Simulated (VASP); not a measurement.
# TlIO3 (Pm-3m) in VASP: further runs, part 2 of 3

VASP 6.6.1. The steps go on from the part before.

**3. Single point, PBEsol+D3(BJ)**

This run uses another cell than the first one, of 14.58 Å³/atom.

The input, INCAR:

```
PREC = Accurate ; ENCUT = 600
EDIFF = 1E-6 ; ISMEAR = -1
SIGMA = 0.1 ; LREAL = F
LASPH = T ; NELM = 120
ALGO = Normal ; ISIF = 2
LWAVE = F ; LCHARG = T
GGA = PS ; IVDW = 12
LELF = T ; LVHAR = T
NBANDS = 27 ; GGA_COMPAT = F
```

The input, KPOINTS:

```
Automatic mesh
0
Gamma
  4 4 4
```

The input, POSCAR:

```
TlIO3
1.0
    4.1777279240      0.0000000000      0.0000000000
    0.0000000000      4.1777279240      0.0000000000
    0.0000000000      0.0000000000      4.1777279240
Tl I O
1 1 3
Direct
    0.0000000000      0.0000000000      0.0000000000
    0.5000000000      0.5000000000      0.5000000000
    0.5000000000      0.0000000000      0.5000000000
    0.5000000000      0.5000000000      0.0000000000
    0.0000000000      0.5000000000      0.5000000000
```

Potentials or basis: VASP PAW PBE potentials, release 64 (Tl_d, I, O).

Started as:

```bash
> cat potpaw_PBE.64/Tl_d/POTCAR potpaw_PBE.64/I/POTCAR potpaw_PBE.64/O/POTCAR > POTCAR
> mpirun -np 1 vasp_std > vasp.out
```

Wall time 34 s (1 thread of Intel Xeon (Emerald Rapids), shared host); peak memory 0.22 GiB.

It converged, with:

```yaml
Free_energy: -22.8855 eV
Pressure: -0.5 GPa
Band_gap_on_the_k_mesh: zero (bands 19 and 20 overlap by 0.53 eV)
Dispersion_energy_per_atom: -0.209 eV
```

Levels at points of the mesh, in eV from the Fermi level:
| k point | band 15 | band 16 | band 17 | band 18 | band 19 | band 20 | band 21 | band 22 | band 23 | band 24 |
| --- | --- | --- | --- | --- | --- | --- | --- | --- | --- | --- |
| (0.00, 0.00, 0.00) | -2.92 | -2.92 | -2.56 | -2.56 | -2.56 | 6.26 | 6.26 | 6.26 | 7.76 | 7.76 |
| (0.50, 0.00, 0.00) | -2.62 | -2.48 | -2.48 | -1.89 | -1.26 | 1.93 | 3.11 | 5.59 | 5.59 | 6.22 |
| (0.50, 0.50, 0.00) | -2.87 | -2.87 | -1.57 | -0.82 | -0.02 | 0.81 | 0.81 | 4.85 | 4.95 | 4.95 |
| (0.50, 0.50, 0.50) | -3.40 | -1.61 | -1.61 | -1.61 | -0.55 | -0.55 | -0.55 | 1.71 | 6.20 | 6.20 |

Caveat: the k points lie up to 0.38 Å⁻¹ apart, too coarse for converged energies and pressures of a metal; the PAW data sets were made with another functional, which shifts forces and pressure a little; spin-orbit coupling is left out, which moves the levels of the heavy elements.

**4. Relaxation of cell and atoms, PBEsol+D3(BJ)**

This run uses another cell than the first one, of 15.35 Å³/atom.

The input, INCAR:

```
SYSTEM = TlIO3
ALGO = Normal ; EDIFF = 1E-7
EDIFFG = -0.01 ; ENCUT = 600
GGA = PS ; GGA_COMPAT = .FALSE.
IBRION = 2 ; ISIF = 3
ISMEAR = -1 ; IVDW = 12
LASPH = .TRUE. ; LCHARG = .FALSE.
LREAL = .FALSE. ; LWAVE = .FALSE.
NELM = 120 ; NELMIN = 4
NSW = 80 ; PREC = Accurate
SIGMA = 0.1
```

The input, KPOINTS:

```
k-points
0
G
  4 4 4
  0 0 0
```

Edit POSCAR of step 3 so:

```diff
@@ -2,5 +2,5 @@
 1.0
-    4.1777279240      0.0000000000      0.0000000000
-    0.0000000000      4.1777279240      0.0000000000
-    0.0000000000      0.0000000000      4.1777279240
+    4.2496670000      0.0000000000      0.0000000000
+    0.0000000000      4.2496670000      0.0000000000
+    0.0000000000      0.0000000000      4.2496670000
 Tl I O
```

Potentials or basis: VASP PAW PBE potentials, release 64 (Tl_d, I, O).

Started as:

```bash
> cat potpaw_PBE.64/Tl_d/POTCAR potpaw_PBE.64/I/POTCAR potpaw_PBE.64/O/POTCAR > POTCAR
> mpirun -np 1 vasp_std > vasp.out
```

OUTCAR:

```text
SYSTEM = TlIO3
   EDIFF = 1E-7
   EDIFFG = -0.01
   ENCUT = 600
   GGA = PS
   IBRION = 2
   ISIF = 3
   ISMEAR = -1
   IVDW = 12
   LASPH = .TRUE.
   LREAL = .FALSE.
   NELM = 120
   NELMIN = 4
   NSW = 80
   PREC = Accurate
 IVDW          = 12

 ion  position               nearest neighbor table
   1  0.000  0.000  0.000-   3 3.00   4 3.00   5 3.00   3 3.00   5 3.00   4 3.00   5 3.00   5 3.00
                             3 3.00   4 3.00   3 3.00   4 3.00   2 3.68   2 3.68   2 3.68   2 3.68
   2  0.500  0.500  0.500-   3 2.12   4 2.12   5 2.12   4 2.12   3 2.12   5 2.12   1 3.68   1 3.68
                             1 3.68   1 3.68   1 3.68   1 3.68   1 3.68   1 3.68
   3  0.500  0.000  0.500-   2 2.12   2 2.12   1 3.00   1 3.00   1 3.00   1 3.00
   4  0.500  0.500  0.000-   2 2.12   2 2.12   1 3.00   1 3.00   1 3.00   1 3.00
   5  0.000  0.500  0.500-   2 2.12   2 2.12   1 3.00   1 3.00   1 3.00   1 3.00

  LATTYP: Found a simple cubic cell.
 ALAT       =     4.2496670000

  Lattice vectors:

 A1 = (   4.2496670000,   0.0000000000,   0.0000000000)
 A2 = (   0.0000000000,   4.2496670000,   0.0000000000)
 A3 = (   0.0000000000,   0.0000000000,   4.2496670000)

Analysis of symmetry for initial positions (statically):
=====================================================================
 Subroutine PRICEL returns:
 Original cell was already a primitive cell.

 Routine SETGRP: Setting up the symmetry group for a
 simple cubic supercell.

 Subroutine GETGRP returns: Found 48 space group operations
 (whereof 48 operations were pure point group operations)
 out of a pool of 48 trial point group operations.

The static configuration has the point symmetry O_h .

Analysis of symmetry for dynamics (positions and initial velocities):
=====================================================================
 Subroutine PRICEL returns:
 Original cell was already a primitive cell.

 Routine SETGRP: Setting up the symmetry group for a
 simple cubic supercell.

 Subroutine GETGRP returns: Found 48 space group operations
 (whereof 48 operations were pure point group operations)
 out of a pool of 48 trial point group operations.

The dynamic configuration has the point symmetry O_h .

 Subroutine INISYM returns: Found 48 space group operations
 (whereof 48 operations are pure point group operations),
 and found     1 'primitive' translations

----------------------------------------------------------------------------------------

                                     Primitive cell

  volume of cell :      76.7476

  direct lattice vectors                    reciprocal lattice vectors
     4.249667000  0.000000000  0.000000000     0.235312555  0.000000000  0.000000000
     0.000000000  4.249667000  0.000000000     0.000000000  0.235312555  0.000000000
     0.000000000  0.000000000  4.249667000     0.000000000  0.000000000  0.235312555

  length of vectors
     4.249667000  4.249667000  4.249667000     0.235312555  0.235312555  0.235312555

  position of ions in fractional coordinates (direct lattice)
     0.000000000  0.000000000  0.000000000
     0.500000000  0.500000000  0.500000000
     0.500000000  0.000000000  0.500000000
     0.500000000  0.500000000  0.000000000
     0.000000000  0.500000000  0.500000000

  ion indices of the primitive-cell ions
   primitive index   ion index
                 1           1
                 2           2
                 3           3
                 4           4
                 5           5

----------------------------------------------------------------------------------------

 KPOINTS: k-points

Automatic generation of k-mesh.
 Grid dimensions read from file:
 generate k-points for:    4    4    4

 Generating k-lattice:

  Cartesian coordinates                     Fractional coordinates (reciprocal lattice)
     0.058828139  0.000000000  0.000000000     0.250000000  0.000000000  0.000000000
     0.000000000  0.058828139  0.000000000     0.000000000  0.250000000  0.000000000
     0.000000000  0.000000000  0.058828139     0.000000000  0.000000000  0.250000000

  Length of vectors
     0.058828139  0.058828139  0.058828139

  Shift w.r.t. Gamma in fractional coordinates (k-lattice)
     0.000000000  0.000000000  0.000000000

 Subroutine IBZKPT returns following result:
 ===========================================

 Found     10 irreducible k-points:

 Following reciprocal coordinates:
            Coordinates               Weight
  0.000000  0.000000  0.000000      1.000000
  0.250000  0.000000  0.000000      6.000000
  0.500000  0.000000  0.000000      3.000000
  0.250000  0.250000  0.000000     12.000000
  0.500000  0.250000  0.000000     12.000000
  0.500000  0.500000  0.000000      3.000000
  0.250000  0.250000  0.250000      8.000000
  0.500000  0.250000  0.250000     12.000000
  0.500000  0.500000  0.250000      6.000000
  0.500000  0.500000  0.500000      1.000000
   k-points           NKPTS =     10   k-points in BZ     NKDIM =     10   number of bands    NBANDS=     23
   number of dos      NEDOS =    301   number of ions     NIONS =      5
   total plane-waves  NPLWV =  46656
   dimension x,y,z NGX =    36 NGY =   36 NGZ =   36
   dimension x,y,z NGXF=    72 NGYF=   72 NGZF=   72
   ions per type =               1   1   3
   NGX,Y,Z   is equivalent  to a cutoff of  14.08, 14.08, 14.08 a.u.
   NGXF,Y,Z  is equivalent  to a cutoff of  28.17, 28.17, 28.17 a.u.
 SYSTEM =  TlIO3
   PREC   = accura    normal or accurate (medium, high low for compatibility)
   ISTART =      0    job   : 0-new  1-cont  2-samecut
   ICHARG =      2    charge: 1-file 2-atom 10-const
   ISPIN  =      1    spin polarized calculation?
   LNONCOLLINEAR =      F non collinear calculations
   LSORBIT =      F    spin-orbit coupling
   LASPH  =      T    aspherical Exc in radial PAW
   ENCUT  =  600.0 eV  44.10 Ry    6.64 a.u.   8.49  8.49  8.49*2*pi/ulx,y,z
   NELM   =    120;   NELMIN=  4; NELMDL= -5     # of ELM steps
   EDIFF  = 0.1E-06   stopping-criterion for ELM
   LREAL  =      F    real-space projection
   EDIFFG = -.1E-01   stopping-criterion for IOM
   NSW    =     80    number of steps for IOM
   IBRION =      2    ionic relax: 0-MD 1-quasi-New 2-CG
   NFREE  =      1    steps in history (QN), initial steepest desc. (CG)
   ISIF   =      3    stress and relaxation
   ISYM   =      2    0-nonsym 1-usesym 2-fastsym
   POTIM  = 0.5000    time-step for ionic-motion
   TEBEG  =    0.0;   TEEND  =   0.0 temperature during run
   PSTRESS=    0.0 pullay stress
   NELECT =      38.0000    total number of electrons
   NUPDOWN=      -1.0000    fix difference up-down
   EMIN   =  10.00;   EMAX   =-10.00  energy-range for DOS
   EFERMI =   0.00;   METHOD = LEGACY
   ISMEAR =    -1;   SIGMA  =   0.10  broadening in eV -4-tet -1-fermi 0-gaus
   EFERMI_NEDOS =   21; number of points for ismear=-14 and -15
   IALGO  =     38    algorithm
   IMIX   =      4    mixing-type and parameters
     AMIX     =   0.40;   BMIX     =  1.00
     AMIX_MAG =   1.60;   BMIX_MAG =  1.00
  volume/ion in A,a.u.               =      15.35       103.58
  Fermi-wavevector in a.u.,A,eV,Ry     =   1.295133  2.447447 22.822007  1.677370
  Thomas-Fermi vector in A             =   2.426672
   LORBIT       =      0    0 simple, 1 ext, 2 COOP (PROOUT), +10 PAW based schemes
   GGA     = PS    functional components
   LHFCALC =     F    Hartree Fock is set to
   AEXX    =    0.0000 exact exchange contribution
   IVDW    =    12    specifies the selected vdW correction
   LEPSILON=     F    determine dielectric tensor
   LRPA    =     F    only Hartree local field effects (RPA)
 conjugate gradient relaxation of ions
 non-spin polarized calculation
  energy-cutoff  :      600.00
  volume of cell :       76.75
 maximum number of plane-waves:      2562
 NGX is ok and might be reduce to    36
   NGX = 17   NGY = 17   NGZ = 17

--------------------------------------- Ionic step        1  -------------------------------------------

 number of electron      38.0000022 magnetization

 Free energy of the ion-electron system (eV)
  ---------------------------------------------------
  ext. energy  EPLUGINS =         0.00000000
  ---------------------------------------------------
  free energy    TOTEN  =       -21.81639597 eV

  energy without entropy =      -21.79020759  energy(sigma->0) =      -21.80330178

------------------------ aborting loop because EDIFF is reached ----------------------------------------

 Edisp (eV)   -0.98962

 E8    (eV) :    -0.6394

  FORCE on cell =-STRESS in cart. coord.  units (eV):
  Direction    XX          YY          ZZ          XY          YZ          ZX
  --------------------------------------------------------------------------------------
  -------------------------------------------------------------------------------------
  Total      -3.02398    -3.02398    -3.02398    -0.00000    -0.00000     0.00000
  in kB     -63.12838   -63.12838   -63.12838    -0.00000    -0.00000     0.00000
  external pressure =      -63.13 kB  Pullay stress =        0.00 kB
[... 67 lines left out ...]
  energy  without entropy=      -22.8296452833  energy(sigma->0) =      -22.84318947

--------------------------------------- Ionic step        3  -------------------------------------------

 number of electron      37.9999998 magnetization

 Free energy of the ion-electron system (eV)
  ---------------------------------------------------
  ext. energy  EPLUGINS =         0.00000000
  ---------------------------------------------------
  free energy    TOTEN  =       -21.84366588 eV

  energy without entropy =      -21.81705440  energy(sigma->0) =      -21.83036014

 E-fermi :   6.5807     XC(G=0): -11.1166

 val. band max:        6.5593099519   @ k =   0.5000   0.5000   0.0000
 cond. band min:       6.8422367814   @ k =   0.5000   0.5000   0.2500
 fundamental gap:      0.2829268295
 Fermi energy:         6.5807453349

 k-point     1 :       0.0000    0.0000    0.0000
  band No.  band energies     occupation
      1     -14.5228      2.00000
      2     -11.1118      2.00000
      3     -11.1118      2.00000
      4      -3.3552      2.00000
      5      -3.1491      2.00000
      6      -3.1491      2.00000
[... 285 lines left out ...]
  FREE ENERGIE OF THE ION-ELECTRON SYSTEM (eV)
  ---------------------------------------------------
  free  energy   TOTEN  =       -22.8920474046 eV

  energy  without entropy=      -22.8654359250  energy(sigma->0) =      -22.87874166

 reached required accuracy - stopping structural energy minimisation
```

Wall time 57 s (1 thread of Intel Xeon 8481C, shared host); peak memory 0.24 GiB.

What came out:

- Free energy: -22.8920 eV
- Relaxed volume: 14.53 Å³/atom
- Relaxed cell: a = 4.172 Å, b = 4.172 Å, c = 4.172 Å, α = 90.00°, β = 90.00°, γ = 90.00°
- Space group after relaxing (to 0.1 Å): Pm-3m (No. 221)
- Energy gained by relaxing: 17.2 meV/atom
- Ionic steps: 3
- Pressure after relaxing: 0.0 GPa
- Band gap on the k mesh: zero (bands 19 and 20 overlap by 0.53 eV)
- Dispersion energy per atom: -0.210 eV

The path:
```tsv
step	energy change (eV)	largest force (eV/Å)	pressure (GPa)	volume (Å³)
1	0.0000	0.0000	-6.31	76.75
2	-0.0507	0.0000	4.88	70.22
3	-0.0860	0.0000	-0.02	72.64
```

Final structure:
```
CELL_PARAMETERS angstrom
4.17241 0.00000 0.00000
0.00000 4.17241 0.00000
0.00000 0.00000 4.17241
ATOMIC_POSITIONS crystal
Tl 0.00000 0.00000 0.00000
I 0.50000 0.50000 0.50000
O 0.50000 0.00000 0.50000
O 0.50000 0.50000 0.00000
O 0.00000 0.50000 0.50000
```

Levels at points of the mesh, in eV from the Fermi level:
```
           k point  band 17  band 18  band 19  band 20  band 21  band 22
(0.00, 0.00, 0.00)    -2.60    -2.60    -2.60     6.27     6.27     6.27
(0.50, 0.00, 0.00)    -2.52    -1.90    -1.27     1.94     3.09     5.60
(0.50, 0.50, 0.00)    -1.60    -0.84    -0.02     0.81     0.81     4.85
(0.50, 0.50, 0.50)    -1.64    -1.64    -0.55    -0.55    -0.55     1.72
```

Caveat: the k points lie up to 0.38 Å⁻¹ apart in the final cell, too coarse for converged energies and pressures of a metal; the PAW data sets were made with another functional, which shifts forces and pressure a little; spin-orbit coupling is left out, which moves the levels of the heavy elements.

[end of part 2 of 3]

The gap in the log of VASP goes by the Fermi energy; the results here count the filled bands.